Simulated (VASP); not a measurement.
# Te2Au (P-3m1) in VASP: relaxation of shape and atoms at fixed volume with PBEsol

Aim: the relaxation of shape and atoms at fixed volume of Te2Au with PBEsol.

Everything below comes from runs of VASP 6.6.1. Logs are shortened: lines on timing, memory, paths and dates and some standing lists are left out, and cuts for length are marked.

## (1) The cell of the first run

The structure is trigonal, space group P-3m1 (No. 164). Conventional cell: a = 4.278 Å, b = 4.278 Å, c = 5.276 Å, α = 90.00°, β = 90.00°, γ = 120.00°. Te (site symmetry 3m) has 3 Au at 2.89 Å and 6 Te at 3.36 to 3.89 Å within 3.9 Å. Within 3.8 Å of Au (site symmetry -3m) lie 6 Te at 2.89 Å.

## (2) Relaxation of shape and atoms at fixed volume, PBEsol (27.88 Å³/atom)

Input file INCAR:

```
PREC     = Accurate       # precision mode
ENCUT    = 600            # plane-wave cutoff, eV
EDIFF    = 1E-6           # SCF threshold, eV
ISMEAR   = 0              # smearing method
SIGMA    = 0.1            # smearing width, eV
LREAL    = False          # projectors in reciprocal space
LASPH    = True           # aspherical terms in the spheres
NELM     = 80             # most SCF steps
ALGO     = Normal         # electronic algorithm
ISIF     = 4              # what is computed and relaxed
LWAVE    = False          # write WAVECAR
LCHARG   = False          # write CHGCAR
GGA      = PS             # functional
IBRION   = 2              # ionic algorithm
NSW      = 50             # ionic steps
EDIFFG   = -0.01          # ionic threshold
```

Input file KPOINTS:

```
Automatic mesh
0
Gamma
  12 12 8
```

Input file POSCAR:

```
Te2Au
1.0
    4.2784626123      0.0000000000      0.0000000000
   -2.1392313062      3.7052573114      0.0000000000
    0.0000000000      0.0000000000      5.2756788541
Te Au
2 1
Direct
    0.6666666667      0.3333333333      0.2842567359
    0.3333333333      0.6666666667      0.7157432641
    0.0000000000      0.0000000000      0.0000000000
```

Potentials or basis: VASP PAW PBE potentials, release 64 (Te, Au).

On the command line:

```sh
cat potpaw_PBE.64/Te/POTCAR potpaw_PBE.64/Au/POTCAR > POTCAR
mpirun -np 1 vasp_std > vasp.out
```

OUTCAR:

```text
PREC = Accurate
   ENCUT = 600
   EDIFF = 1E-6
   ISMEAR = 0
   LREAL = False
   LASPH = True
   NELM = 80
   ISIF = 4
   GGA = PS
   IBRION = 2
   NSW = 50
   EDIFFG = -0.01

 ion  position               nearest neighbor table
   1  0.667  0.333  0.284-   3 2.89   3 2.89   3 2.89   2 3.36   2 3.36   2 3.36
   2  0.333  0.667  0.716-   3 2.89   3 2.89   3 2.89   1 3.36   1 3.36   1 3.36
   3  0.000  0.000  0.000-   1 2.89   2 2.89   1 2.89   2 2.89   1 2.89   2 2.89

  LATTYP: Found a hexagonal cell.
 ALAT       =     4.2784626123
 C/A-ratio  =     1.2330781713

  Lattice vectors:

 A1 = (   4.2784626123,   0.0000000000,   0.0000000000)
 A2 = (  -2.1392313062,   3.7052573114,   0.0000000000)
 A3 = (   0.0000000000,   0.0000000000,   5.2756788541)

Analysis of symmetry for initial positions (statically):
=====================================================================
 Subroutine PRICEL returns:
 Original cell was already a primitive cell.

 Routine SETGRP: Setting up the symmetry group for a
 hexagonal supercell.

 Subroutine GETGRP returns: Found 12 space group operations
 (whereof 12 operations were pure point group operations)
 out of a pool of 24 trial point group operations.

The static configuration has the point symmetry D_3d.

Analysis of symmetry for dynamics (positions and initial velocities):
=====================================================================
 Subroutine PRICEL returns:
 Original cell was already a primitive cell.

 Routine SETGRP: Setting up the symmetry group for a
 hexagonal supercell.

 Subroutine GETGRP returns: Found 12 space group operations
 (whereof 12 operations were pure point group operations)
 out of a pool of 24 trial point group operations.

The dynamic configuration has the point symmetry D_3d.

 Subroutine INISYM returns: Found 12 space group operations
 (whereof 12 operations are pure point group operations),
 and found     1 'primitive' translations

----------------------------------------------------------------------------------------

                                     Primitive cell

  volume of cell :      83.6343

  direct lattice vectors                    reciprocal lattice vectors
     4.278462612  0.000000000  0.000000000     0.233728816  0.134943395  0.000000000
    -2.139231306  3.705257311  0.000000000     0.000000000  0.269886789  0.000000000
     0.000000000  0.000000000  5.275678854     0.000000000  0.000000000  0.189549066

  length of vectors
     4.278462612  4.278462612  5.275678854     0.269886789  0.269886789  0.189549066

  position of ions in fractional coordinates (direct lattice)
     0.666666667  0.333333333  0.284256736
     0.333333333  0.666666667  0.715743264
     0.000000000  0.000000000  0.000000000

  ion indices of the primitive-cell ions
   primitive index   ion index
                 1           1
                 2           2
                 3           3

----------------------------------------------------------------------------------------

 KPOINTS: Automatic mesh

Automatic generation of k-mesh.
 Grid dimensions read from file:
 generate k-points for:   12   12    8

 Generating k-lattice:

  Cartesian coordinates                     Fractional coordinates (reciprocal lattice)
     0.019477401  0.011245283  0.000000000     0.083333333  0.000000000  0.000000000
     0.000000000  0.022490566  0.000000000     0.000000000  0.083333333  0.000000000
     0.000000000  0.000000000  0.023693633     0.000000000  0.000000000  0.125000000

  Length of vectors
     0.022490566  0.022490566  0.023693633

  Shift w.r.t. Gamma in fractional coordinates (k-lattice)
     0.000000000  0.000000000  0.000000000

 Subroutine IBZKPT returns following result:
 ===========================================

 Found    131 irreducible k-points:

 Following reciprocal coordinates:
            Coordinates               Weight
  0.000000  0.000000  0.000000      1.000000
  0.083333 -0.000000  0.000000      6.000000
  0.166667  0.000000  0.000000      6.000000
  0.250000  0.000000  0.000000      6.000000
  0.333333  0.000000  0.000000      6.000000
  0.416667  0.000000  0.000000      6.000000
[... 16 lines left out ...]
  0.166667  0.000000  0.125000      6.000000
  0.000000  0.166667  0.125000      6.000000
 [... further k-points ...]
   k-points           NKPTS =    131   k-points in BZ     NKDIM =    131   number of bands    NBANDS=     15
   number of dos      NEDOS =    301   number of ions     NIONS =      3
   total plane-waves  NPLWV =  54432
   dimension x,y,z NGX =    36 NGY =   36 NGZ =   42
   dimension x,y,z NGXF=    72 NGYF=   72 NGZF=   84
   ions per type =               2   1
   NGX,Y,Z   is equivalent  to a cutoff of  13.99, 13.99, 13.23 a.u.
   NGXF,Y,Z  is equivalent  to a cutoff of  27.98, 27.98, 26.47 a.u.
 SYSTEM =  unknown system
   PREC   = accura    normal or accurate (medium, high low for compatibility)
   ISTART =      0    job   : 0-new  1-cont  2-samecut
   ICHARG =      2    charge: 1-file 2-atom 10-const
   ISPIN  =      1    spin polarized calculation?
   LNONCOLLINEAR =      F non collinear calculations
   LSORBIT =      F    spin-orbit coupling
   LASPH  =      T    aspherical Exc in radial PAW
   ENCUT  =  600.0 eV  44.10 Ry    6.64 a.u.   8.55  8.55 10.54*2*pi/ulx,y,z
   NELM   =     80;   NELMIN=  2; NELMDL= -5     # of ELM steps
   EDIFF  = 0.1E-05   stopping-criterion for ELM
   LREAL  =      F    real-space projection
   EDIFFG = -.1E-01   stopping-criterion for IOM
   NSW    =     50    number of steps for IOM
   IBRION =      2    ionic relax: 0-MD 1-quasi-New 2-CG
   NFREE  =      1    steps in history (QN), initial steepest desc. (CG)
   ISIF   =      4    stress and relaxation
   ISYM   =      2    0-nonsym 1-usesym 2-fastsym
   POTIM  = 0.5000    time-step for ionic-motion
   TEBEG  =    0.0;   TEEND  =   0.0 temperature during run
   PSTRESS=    0.0 pullay stress
   NELECT =      23.0000    total number of electrons
   NUPDOWN=      -1.0000    fix difference up-down
   EMIN   =  10.00;   EMAX   =-10.00  energy-range for DOS
   EFERMI =   0.00;   METHOD = LEGACY
   ISMEAR =     0;   SIGMA  =   0.10  broadening in eV -4-tet -1-fermi 0-gaus
   EFERMI_NEDOS =   21; number of points for ismear=-14 and -15
   IALGO  =     38    algorithm
   IMIX   =      4    mixing-type and parameters
     AMIX     =   0.40;   BMIX     =  1.00
     AMIX_MAG =   1.60;   BMIX_MAG =  1.00
  volume/ion in A,a.u.               =      27.88       188.13
  Fermi-wavevector in a.u.,A,eV,Ry     =   1.064607  2.011815 15.420679  1.133388
  Thomas-Fermi vector in A             =   2.200131
   LORBIT       =      0    0 simple, 1 ext, 2 COOP (PROOUT), +10 PAW based schemes
   GGA     = PS    functional components
   LHFCALC =     F    Hartree Fock is set to
   AEXX    =    0.0000 exact exchange contribution
   IVDW    =     0    specifies the selected vdW correction
   LEPSILON=     F    determine dielectric tensor
   LRPA    =     F    only Hartree local field effects (RPA)
 conjugate gradient relaxation of ions
 non-spin polarized calculation
 Gauss-broadening in eV      SIGMA  =   0.10
  energy-cutoff  :      600.00
  volume of cell :       83.63
 maximum number of plane-waves:      2823
 NGX is ok and might be reduce to    36
   NGX = 17   NGY = 17   NGZ = 21

--------------------------------------- Ionic step        1  -------------------------------------------

 number of electron      23.0000002 magnetization

 Free energy of the ion-electron system (eV)
  ---------------------------------------------------
  ext. energy  EPLUGINS =         0.00000000
  ---------------------------------------------------
  free energy    TOTEN  =       -11.12912550 eV

  energy without entropy =      -11.11942951  energy(sigma->0) =      -11.12427750

------------------------ aborting loop because EDIFF is reached ----------------------------------------

  FORCE on cell =-STRESS in cart. coord.  units (eV):
  Direction    XX          YY          ZZ          XY          YZ          ZX
  --------------------------------------------------------------------------------------
  -------------------------------------------------------------------------------------
  Total       -3.2621473     -3.2621473     -3.1245886      0.0000000      0.0000000     -0.0000000
  in kB      -62.4927569    -62.4927569    -59.8575540      0.0000000      0.0000000     -0.0000000
  external PRESSURE =     -61.6143559 kB  Pullay stress =       0.0000000 kB
[... 59 lines left out ...]
  energy  without entropy=      -11.1207677635  energy(sigma->0) =      -11.12566718

--------------------------------------- Ionic step        3  -------------------------------------------

 number of electron      22.9999999 magnetization

 Free energy of the ion-electron system (eV)
  ---------------------------------------------------
  ext. energy  EPLUGINS =         0.00000000
  ---------------------------------------------------
  free energy    TOTEN  =       -11.13221279 eV

  energy without entropy =      -11.12210109  energy(sigma->0) =      -11.12715694

 E-fermi :   6.5663     XC(G=0): -10.1151

 val. band max:        6.5614931619   @ k =   0.1667   0.1667   0.5000
 cond. band min:       6.5724913698   @ k =   0.2500   0.0000   0.5000
 fundamental gap:      0.0109982079
 Fermi energy:         6.5662568745

 k-point     1 :       0.0000    0.0000    0.0000
  band No.  band energies     occupation
      1      -6.3436      2.00000
      2      -3.5141      2.00000
      3       0.6479      2.00000
      4       1.1892      2.00000
      5       1.1892      2.00000
      6       2.2861      2.00000
      7       2.2861      2.00000
      8       3.1531      2.00000
      9       6.2076      2.00000
     10       6.2076      2.00000
     11       6.4642      1.85092
     12       6.4642      1.85092
     13       7.7134      0.00000
     14       9.0934      0.00000
     15       9.6827      0.00000
[... 397 lines left out ...]
 k-point    24 :       0.0000    0.1667    0.1250
  band No.  band energies     occupation
      1      -6.0450      2.00000
      2      -3.8090      2.00000
      3       0.9955      2.00000
      4       1.3292      2.00000
      5       1.4933      2.00000
      6       2.2057      2.00000
      7       2.2336      2.00000
      8       3.0924      2.00000
      9       4.6038      2.00000
     10       4.9397      2.00000
     11       5.2346      2.00000
     12       7.7816      0.00000
     13       8.2108      0.00000
     14      10.3889      0.00000
     15      10.5607      0.00000

 [... further k-points ...]
[... 5 lines left out ...]
  --------------------------------------------------------------------------------------
  -------------------------------------------------------------------------------------
  Total       -3.0513902     -3.0513902     -3.0556522      0.0000000     -0.0000000      0.0000000
  in kB      -58.4552953    -58.4552953    -58.5369424      0.0000000     -0.0000000      0.0000000
  external PRESSURE =     -58.4825110 kB  Pullay stress =       0.0000000 kB
[... 18 lines left out ...]
  FREE ENERGIE OF THE ION-ELECTRON SYSTEM (eV)
  ---------------------------------------------------
  free  energy   TOTEN  =       -11.1322127886 eV

  energy  without entropy=      -11.1221010881  energy(sigma->0) =      -11.12715694

 reached required accuracy - stopping structural energy minimisation
```

Run time: 8.5 min. Hardware: 1 thread of Intel Xeon 8259CL, shared host; peak memory 0.4 GiB.

What came out:

- Free energy: -11.1322 eV
- Energy gained by relaxing: 1.0 meV/atom
- Ionic steps: 3
- Pressure after relaxing: -5.8 GPa
- Largest force after relaxing: 0.004 eV/Å
- Band gap on the k mesh: zero (an odd number of electrons rules out a gap without spin polarisation)

Forces on the atoms (eV/Å):
```
Te   0.000  0.000 -0.004
Te   0.000  0.000  0.004
Au   0.000  0.000  0.000
```

The path:
```
step  energy change (eV)  largest force (eV/Å)  pressure (GPa)  volume (Å³)
   1              0.0000                0.1232           -6.16        83.63
   2             -0.0014                0.0900           -6.09        83.63
   3             -0.0031                0.0042           -5.85        83.63
```

Final structure:
```
Te Au
1.0
     4.26705    0.00000    0.00000
    -2.13353    3.69538    0.00000
     0.00000    0.00000    5.30393
Te Au
2 1
Direct
  0.66667 0.33333 0.28018
  0.33333 0.66667 0.71982
  0.00000 0.00000 0.00000
```

Levels at points of the mesh, in eV from the Fermi level:
| k point | band 9 | band 10 | band 11 | band 12 | band 13 | band 14 |
| --- | --- | --- | --- | --- | --- | --- |
| (0.00, 0.00, 0.00) | -0.36 | -0.36 | -0.10 | -0.10 | 1.15 | 2.53 |
| (0.50, 0.00, 0.00) | -3.14 | -2.99 | -2.52 | -0.77 | 1.69 | 3.29 |
| (0.00, 0.00, 0.50) | -1.96 | -1.25 | -1.25 | 1.22 | 1.22 | 4.04 |
| (0.50, 0.00, 0.50) | -3.88 | -1.63 | -0.60 | -0.56 | 0.27 | 3.52 |

Caveat: the PAW data sets were made with another functional, which shifts forces and pressure a little; spin-orbit coupling is left out, which moves the levels of the heavy elements; an odd number of electrons without spin polarisation forces a metal; a magnetic or distorted state may lie lower.
